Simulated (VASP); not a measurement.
# TiSb2 (I4/mcm) in VASP: further runs

Runs on TiSb2. Level: PBEsol. Tasks: single point, relaxation of cell and atoms.

All numbers are computed with VASP 6.6.1; they aren't measurements. Logs are shortened: lines on timing, memory, paths and dates and some standing lists are left out, and cuts for length are marked.

### Step 1. The cell of the first run

It takes space group I4/mcm (No. 140, tetragonal). Conventional cell: a = 6.643 Å, b = 6.643 Å, c = 5.708 Å, α = 90.00°, β = 90.00°, γ = 90.00°. Ti (site symmetry 422) has 2 Ti at 2.85 Å and 8 Sb at 2.89 Å within 3.8 Å. Within 3.8 Å of Sb (site symmetry m2m) lie 11 Sb at 2.88 to 3.56 Å and 4 Ti at 2.89 Å.

### Step 2. Single point, PBEsol

Input file INCAR:

```
SYSTEM = TiSb2
ALGO = Normal
EDIFF = 1E-6
ENCUT = 500
GGA = PS
GGA_COMPAT = .False.
ISIF = 2
ISMEAR = -1
LASPH = .True.
LCHARG = .False.
LREAL = .False.
LWAVE = .False.
NBANDS = 31
NELM = 120
PREC = Accurate
SIGMA = 0.15
```

Input file KPOINTS:

```
k-points
0
Gamma
  8 8 8
  0 0 0
```

Input file POSCAR:

```
TiSb2
1.0
   -3.3217084598      3.3217084598      2.8540880894
    3.3217084598     -3.3217084598      2.8540880894
    3.3217084598      3.3217084598     -2.8540880894
Ti Sb
2 4
Direct
    0.2500000000      0.2500000000      0.0000000000
    0.7500000000      0.7500000000      0.0000000000
    0.6533235319      0.1533235319      0.8066470638
    0.1533235319      0.3466764681      0.5000000000
    0.3466764681      0.8466764681      0.1933529362
    0.8466764681      0.6533235319      0.5000000000
```

Potentials or basis: VASP PAW PBE potentials, release 64 (Ti_sv, Sb).

The run is started by

```console
> cat potpaw_PBE.64/Ti_sv/POTCAR potpaw_PBE.64/Sb/POTCAR > POTCAR
> mpirun -np 1 vasp_std > vasp.out
```

OUTCAR:

```text
SYSTEM = TiSb2
   EDIFF = 1E-6
   ENCUT = 500
   GGA = PS
   ISIF = 2
   ISMEAR = -1
   LASPH = .True.
   LREAL = .False.
   NELM = 120
   PREC = Accurate

 ion  position               nearest neighbor table
   1  0.250  0.250  0.000-   2 2.85   2 2.85   6 2.89   3 2.89   4 2.89   5 2.89   4 2.89   6 2.89
                             3 2.89   5 2.89
   2  0.750  0.750  0.000-   1 2.85   1 2.85   5 2.89   3 2.89   5 2.89   6 2.89   6 2.89   3 2.89
                             4 2.89   4 2.89
   3  0.653  0.153  0.807-   5 2.88   2 2.89   1 2.89   2 2.89   1 2.89   5 3.38   5 3.38   4 3.51
                             6 3.51   6 3.51   4 3.51   6 3.56   4 3.56   4 3.56   6 3.56
   4  0.153  0.347  0.500-   6 2.88   1 2.89   2 2.89   1 2.89   2 2.89   6 3.38   6 3.38   3 3.51
                             5 3.51   3 3.51   5 3.51   5 3.56   5 3.56   3 3.56   3 3.56
   5  0.347  0.847  0.193-   3 2.88   1 2.89   2 2.89   1 2.89   2 2.89   3 3.38   3 3.38   6 3.51
                             4 3.51   6 3.51   4 3.51   4 3.56   6 3.56   6 3.56   4 3.56
   6  0.847  0.653  0.500-   4 2.88   2 2.89   1 2.89   2 2.89   1 2.89   4 3.38   4 3.38   3 3.51
                             5 3.51   3 3.51   5 3.51   5 3.56   5 3.56   3 3.56   3 3.56

  LATTYP: Found a body centered tetragonal cell.
 ALAT       =     6.6434169196
 C/A-ratio  =     0.8592229342

  Lattice vectors:

 A1 = (  -3.3217084598,   3.3217084598,   2.8540880894)
 A2 = (   3.3217084598,  -3.3217084598,   2.8540880894)
 A3 = (   3.3217084598,   3.3217084598,  -2.8540880894)

Analysis of symmetry for initial positions (statically):
=====================================================================
 Subroutine PRICEL returns:
 Original cell was already a primitive cell.

 Routine SETGRP: Setting up the symmetry group for a
 body centered tetragonal supercell.

 Subroutine GETGRP returns: Found 16 space group operations
 (whereof  8 operations were pure point group operations)
 out of a pool of 16 trial point group operations.

The static configuration has the point symmetry C_4h.
 The point group associated with its full space group is D_4h.

Analysis of symmetry for dynamics (positions and initial velocities):
=====================================================================
 Subroutine PRICEL returns:
 Original cell was already a primitive cell.

 Routine SETGRP: Setting up the symmetry group for a
 body centered tetragonal supercell.

 Subroutine GETGRP returns: Found 16 space group operations
 (whereof  8 operations were pure point group operations)
 out of a pool of 16 trial point group operations.

The dynamic configuration has the point symmetry C_4h.
 The point group associated with its full space group is D_4h.

[... 112 lines left out ...]
   ISIF   =      2    stress and relaxation
   ISYM   =      2    0-nonsym 1-usesym 2-fastsym
   POTIM  = 0.5000    time-step for ionic-motion
   TEBEG  =    0.0;   TEEND  =   0.0 temperature during run
   PSTRESS=    0.0 pullay stress
   NELECT =      44.0000    total number of electrons
   NUPDOWN=      -1.0000    fix difference up-down
   EMIN   =  10.00;   EMAX   =-10.00  energy-range for DOS
   EFERMI =   0.00;   METHOD = LEGACY
   ISMEAR =    -1;   SIGMA  =   0.15  broadening in eV -4-tet -1-fermi 0-gaus
   EFERMI_NEDOS =   21; number of points for ismear=-14 and -15
   IALGO  =     38    algorithm
   IMIX   =      4    mixing-type and parameters
     AMIX     =   0.40;   BMIX     =  1.00
     AMIX_MAG =   1.60;   BMIX_MAG =  1.00
  volume/ion in A,a.u.               =      20.99       141.68
  Fermi-wavevector in a.u.,A,eV,Ry     =   1.152946  2.178752 18.086010  1.329284
  Thomas-Fermi vector in A             =   2.289593
   LORBIT       =      0    0 simple, 1 ext, 2 COOP (PROOUT), +10 PAW based schemes
   GGA     = PS    functional components
   LHFCALC =     F    Hartree Fock is set to
   AEXX    =    0.0000 exact exchange contribution
   IVDW    =     0    specifies the selected vdW correction
   LEPSILON=     F    determine dielectric tensor
   LRPA    =     F    only Hartree local field effects (RPA)
 non-spin polarized calculation
  energy-cutoff  :      500.00
  volume of cell :      125.97
 maximum number of plane-waves:      3230
   NGX = 19   NGY = 19   NGZ = 19

 number of electron      44.0000003 magnetization

 Free energy of the ion-electron system (eV)
  ---------------------------------------------------
  ext. energy  EPLUGINS =         0.00000000
  ---------------------------------------------------
  free energy    TOTEN  =       -37.81377170 eV

  energy without entropy =      -37.62092217  energy(sigma->0) =      -37.71734694

 E-fermi :   9.8527     XC(G=0): -11.1844

 val. band max:        9.7782984537   @ k =  -0.2500  -0.2500   0.2500
 cond. band min:       9.9287000947   @ k =   0.3750   0.2500   0.1250
 fundamental gap:      0.1504016411
 Fermi energy:         9.8527248104

 k-point     1 :       0.0000    0.0000    0.0000
  band No.  band energies     occupation
      1     -46.8154      2.00000
      2     -46.7627      2.00000
      3     -23.3478      2.00000
      4     -23.2489      2.00000
      5     -23.2489      2.00000
      6     -23.1972      2.00000
[... 805 lines left out ...]
     30      12.2313      0.00000
     31      12.8432      0.00000

 [... further k-points ...]

------------------------ aborting loop because EDIFF is reached ----------------------------------------

  FORCE on cell =-STRESS in cart. coord.  units (eV):
  Direction    XX          YY          ZZ          XY          YZ          ZX
  --------------------------------------------------------------------------------------
  -------------------------------------------------------------------------------------
  Total        0.1050567      0.1050567      0.0176084      0.0000000      0.0000000      0.0000000
  in kB        1.3362389      1.3362389      0.2239651      0.0000000      0.0000000      0.0000000
  external PRESSURE =       0.9654809 kB  Pullay stress =       0.0000000 kB

 VOLUME and BASIS-vectors are now :
 -----------------------------------------------------------------------------
  energy-cutoff  :      500.00
  volume of cell :      125.97
      direct lattice vectors                 reciprocal lattice vectors
    -3.321708460  3.321708460  2.854088089     0.000000000  0.150524950  0.175187305
     3.321708460 -3.321708460  2.854088089     0.150524950  0.000000000  0.175187305
     3.321708460  3.321708460 -2.854088089     0.150524950  0.150524950  0.000000000

 POSITION                                       TOTAL-FORCE (eV/Angst)
 -----------------------------------------------------------------------------------
      0.00000      0.00000      1.42704         0.000000     -0.000000     -0.000000
      0.00000      0.00000      4.28113         0.000000     -0.000000     -0.000000
      1.01859      4.34030      0.00000         0.013070      0.013070     -0.000000
      2.30312      1.01859      0.00000        -0.013070      0.013070     -0.000000
      2.30312     -1.01859      2.85409        -0.013070     -0.013070      0.000000
      1.01859      2.30312      2.85409         0.013070     -0.013070     -0.000000
 -----------------------------------------------------------------------------------
    total drift:                               -0.000000     -0.000000      0.000000

  FREE ENERGIE OF THE ION-ELECTRON SYSTEM (eV)
  ---------------------------------------------------
  free  energy   TOTEN  =       -37.8137717019 eV

  energy  without entropy=      -37.6209221687  energy(sigma->0) =      -37.71734694
```

It took 6.1 min on 1 thread of Intel Xeon 8259CL, shared host; peak memory 0.35 GiB.

Results:

```yaml
Free_energy: -37.8138 eV
Pressure: 0.1 GPa
Largest_force: 0.018 eV/Å
Band_gap_on_the_k_mesh: zero (bands 22 and 23 overlap by 0.58 eV)
```

Forces in eV/Å, atoms in the order of the input:
```
Ti   0.000  0.000  0.000
Ti   0.000  0.000  0.000
Sb   0.013  0.013  0.000
Sb  -0.013  0.013  0.000
Sb  -0.013 -0.013  0.000
Sb   0.013 -0.013  0.000
```

Stress tensor (GPa, compression positive):
```
0.13 0.00 0.00
0.00 0.13 0.00
0.00 0.00 0.02
```

Levels at points of the mesh, in eV from the Fermi level:
| k point | band 18 | band 19 | band 20 | band 21 | band 22 | band 23 | band 24 | band 25 | band 26 | band 27 |
| --- | --- | --- | --- | --- | --- | --- | --- | --- | --- | --- |
| (0.00, 0.00, 0.00) | -3.05 | -3.05 | -2.41 | -1.66 | -0.87 | 0.42 | 0.87 | 1.51 | 1.51 | 1.92 |
| (0.50, 0.00, 0.00) | -1.94 | -1.20 | -1.20 | -0.52 | -0.52 | 0.55 | 0.55 | 1.05 | 1.05 | 1.93 |
| (0.50, 0.50, 0.00) | -2.65 | -2.45 | -1.87 | -0.71 | -0.61 | 0.37 | 0.75 | 1.17 | 1.94 | 2.08 |
| (0.50, 0.50, 0.50) | -2.04 | -0.58 | -0.53 | -0.49 | 0.66 | 0.66 | 0.71 | 0.83 | 2.05 | 2.05 |

Caveat: the PAW data sets were made with another functional, which shifts forces and pressure a little; spin-orbit coupling is left out, which moves the levels of the heavy elements.

### Step 3. Relaxation of cell and atoms, PBEsol

Input file INCAR:

```
ALGO = Normal
EDIFF = 1E-7
EDIFFG = -0.001
ENCUT = 500
GGA = PS
GGA_COMPAT = False
IBRION = 2
ISIF = 3
ISMEAR = -1
LASPH = True
LCHARG = False
LREAL = False
LWAVE = False
NELM = 120
NELMIN = 4
NSW = 80
PREC = Accurate
SIGMA = 0.15
```

Input file KPOINTS:

```
k-points
0
Gamma
  8 8 8
```

Input file POSCAR:

```
TiSb2
1.0
   -3.3174625405      3.3174625405      2.8568908574
    3.3174625405     -3.3174625405      2.8568908574
    3.3174625405      3.3174625405     -2.8568908574
Ti Sb
2 4
Direct
    0.2500000000      0.2500000000      0.0000000000
    0.7500000000      0.7500000000      0.0000000000
    0.6529704495      0.1529704495      0.8059408991
    0.1529704495      0.3470295505      0.5000000000
    0.3470295505      0.8470295505      0.1940591009
    0.8470295505      0.6529704495      0.5000000000
```

Potentials or basis: VASP PAW PBE potentials, release 64 (Ti_sv, Sb).

The run is started by

```console
> cat potpaw_PBE.64/Ti_sv/POTCAR potpaw_PBE.64/Sb/POTCAR > POTCAR
> mpirun -np 1 vasp_std > vasp.out
```

Run time: 25 min. Hardware: 1 thread of Intel Xeon 8259CL, shared host; peak memory 0.36 GiB.

It converged, with:

```yaml
Free_energy: -37.8138 eV
Relaxed_volume: 21.01 Å³/atom
Relaxed_cell: a = 5.499 Å, b = 5.499 Å, c = 5.499 Å, α = 105.62°, β = 105.62°, γ = 117.49°
Space_group_after_relaxing_to_0.1_Å: I4/mcm (No. 140)
Energy_gained_by_relaxing: 0.2 meV/atom
Ionic_steps: 7
Pressure_after_relaxing: 0.0 GPa
Band_gap_on_the_k_mesh: zero (bands 22 and 23 overlap by 0.58 eV)
```

Step by step:
```tsv
step	energy change (eV)	largest force (eV/Å)	pressure (GPa)	volume (Å³)
1	0.0000	0.0638	0.29	125.77
2	-0.0007	0.0186	-0.29	126.46
3	-0.0009	0.0312	-0.12	126.26
4	-0.0012	0.0068	-0.02	126.11
5	-0.0012	0.0012	0.01	126.07
6	-0.0012	0.0006	0.01	126.07
7	-0.0012	0.0008	0.00	126.08
```

Final structure:
```xyz
6
Lattice="-3.3239 3.3239 2.8531 3.3239 -3.3239 2.8531 3.3239 3.3239 -2.8531" Properties=species:S:1:pos:R:3 pbc="T T T"
Ti    0.0000    0.0000    1.4265
Ti    0.0000    0.0000    4.2796
Sb    1.0203    4.3441    0.0000
Sb    2.3036    1.0203    0.0000
Sb    2.3036   -1.0203    2.8531
Sb    1.0203    2.3036    2.8531
```

Levels at points of the mesh, in eV from the Fermi level:
```
           k point  band 20  band 21  band 22  band 23  band 24  band 25
(0.00, 0.00, 0.00)    -2.41    -1.67    -0.87     0.42     0.86     1.50
(0.50, 0.00, 0.00)    -1.20    -0.52    -0.52     0.55     0.55     1.05
(0.50, 0.50, 0.00)    -1.86    -0.71    -0.61     0.37     0.74     1.17
(0.50, 0.50, 0.50)    -0.53    -0.49     0.66     0.66     0.71     0.83
```

Caveat: the PAW data sets were made with another functional, which shifts forces and pressure a little; spin-orbit coupling is left out, which moves the levels of the heavy elements.

The gap in the log of VASP goes by the Fermi energy; the results here count the filled bands.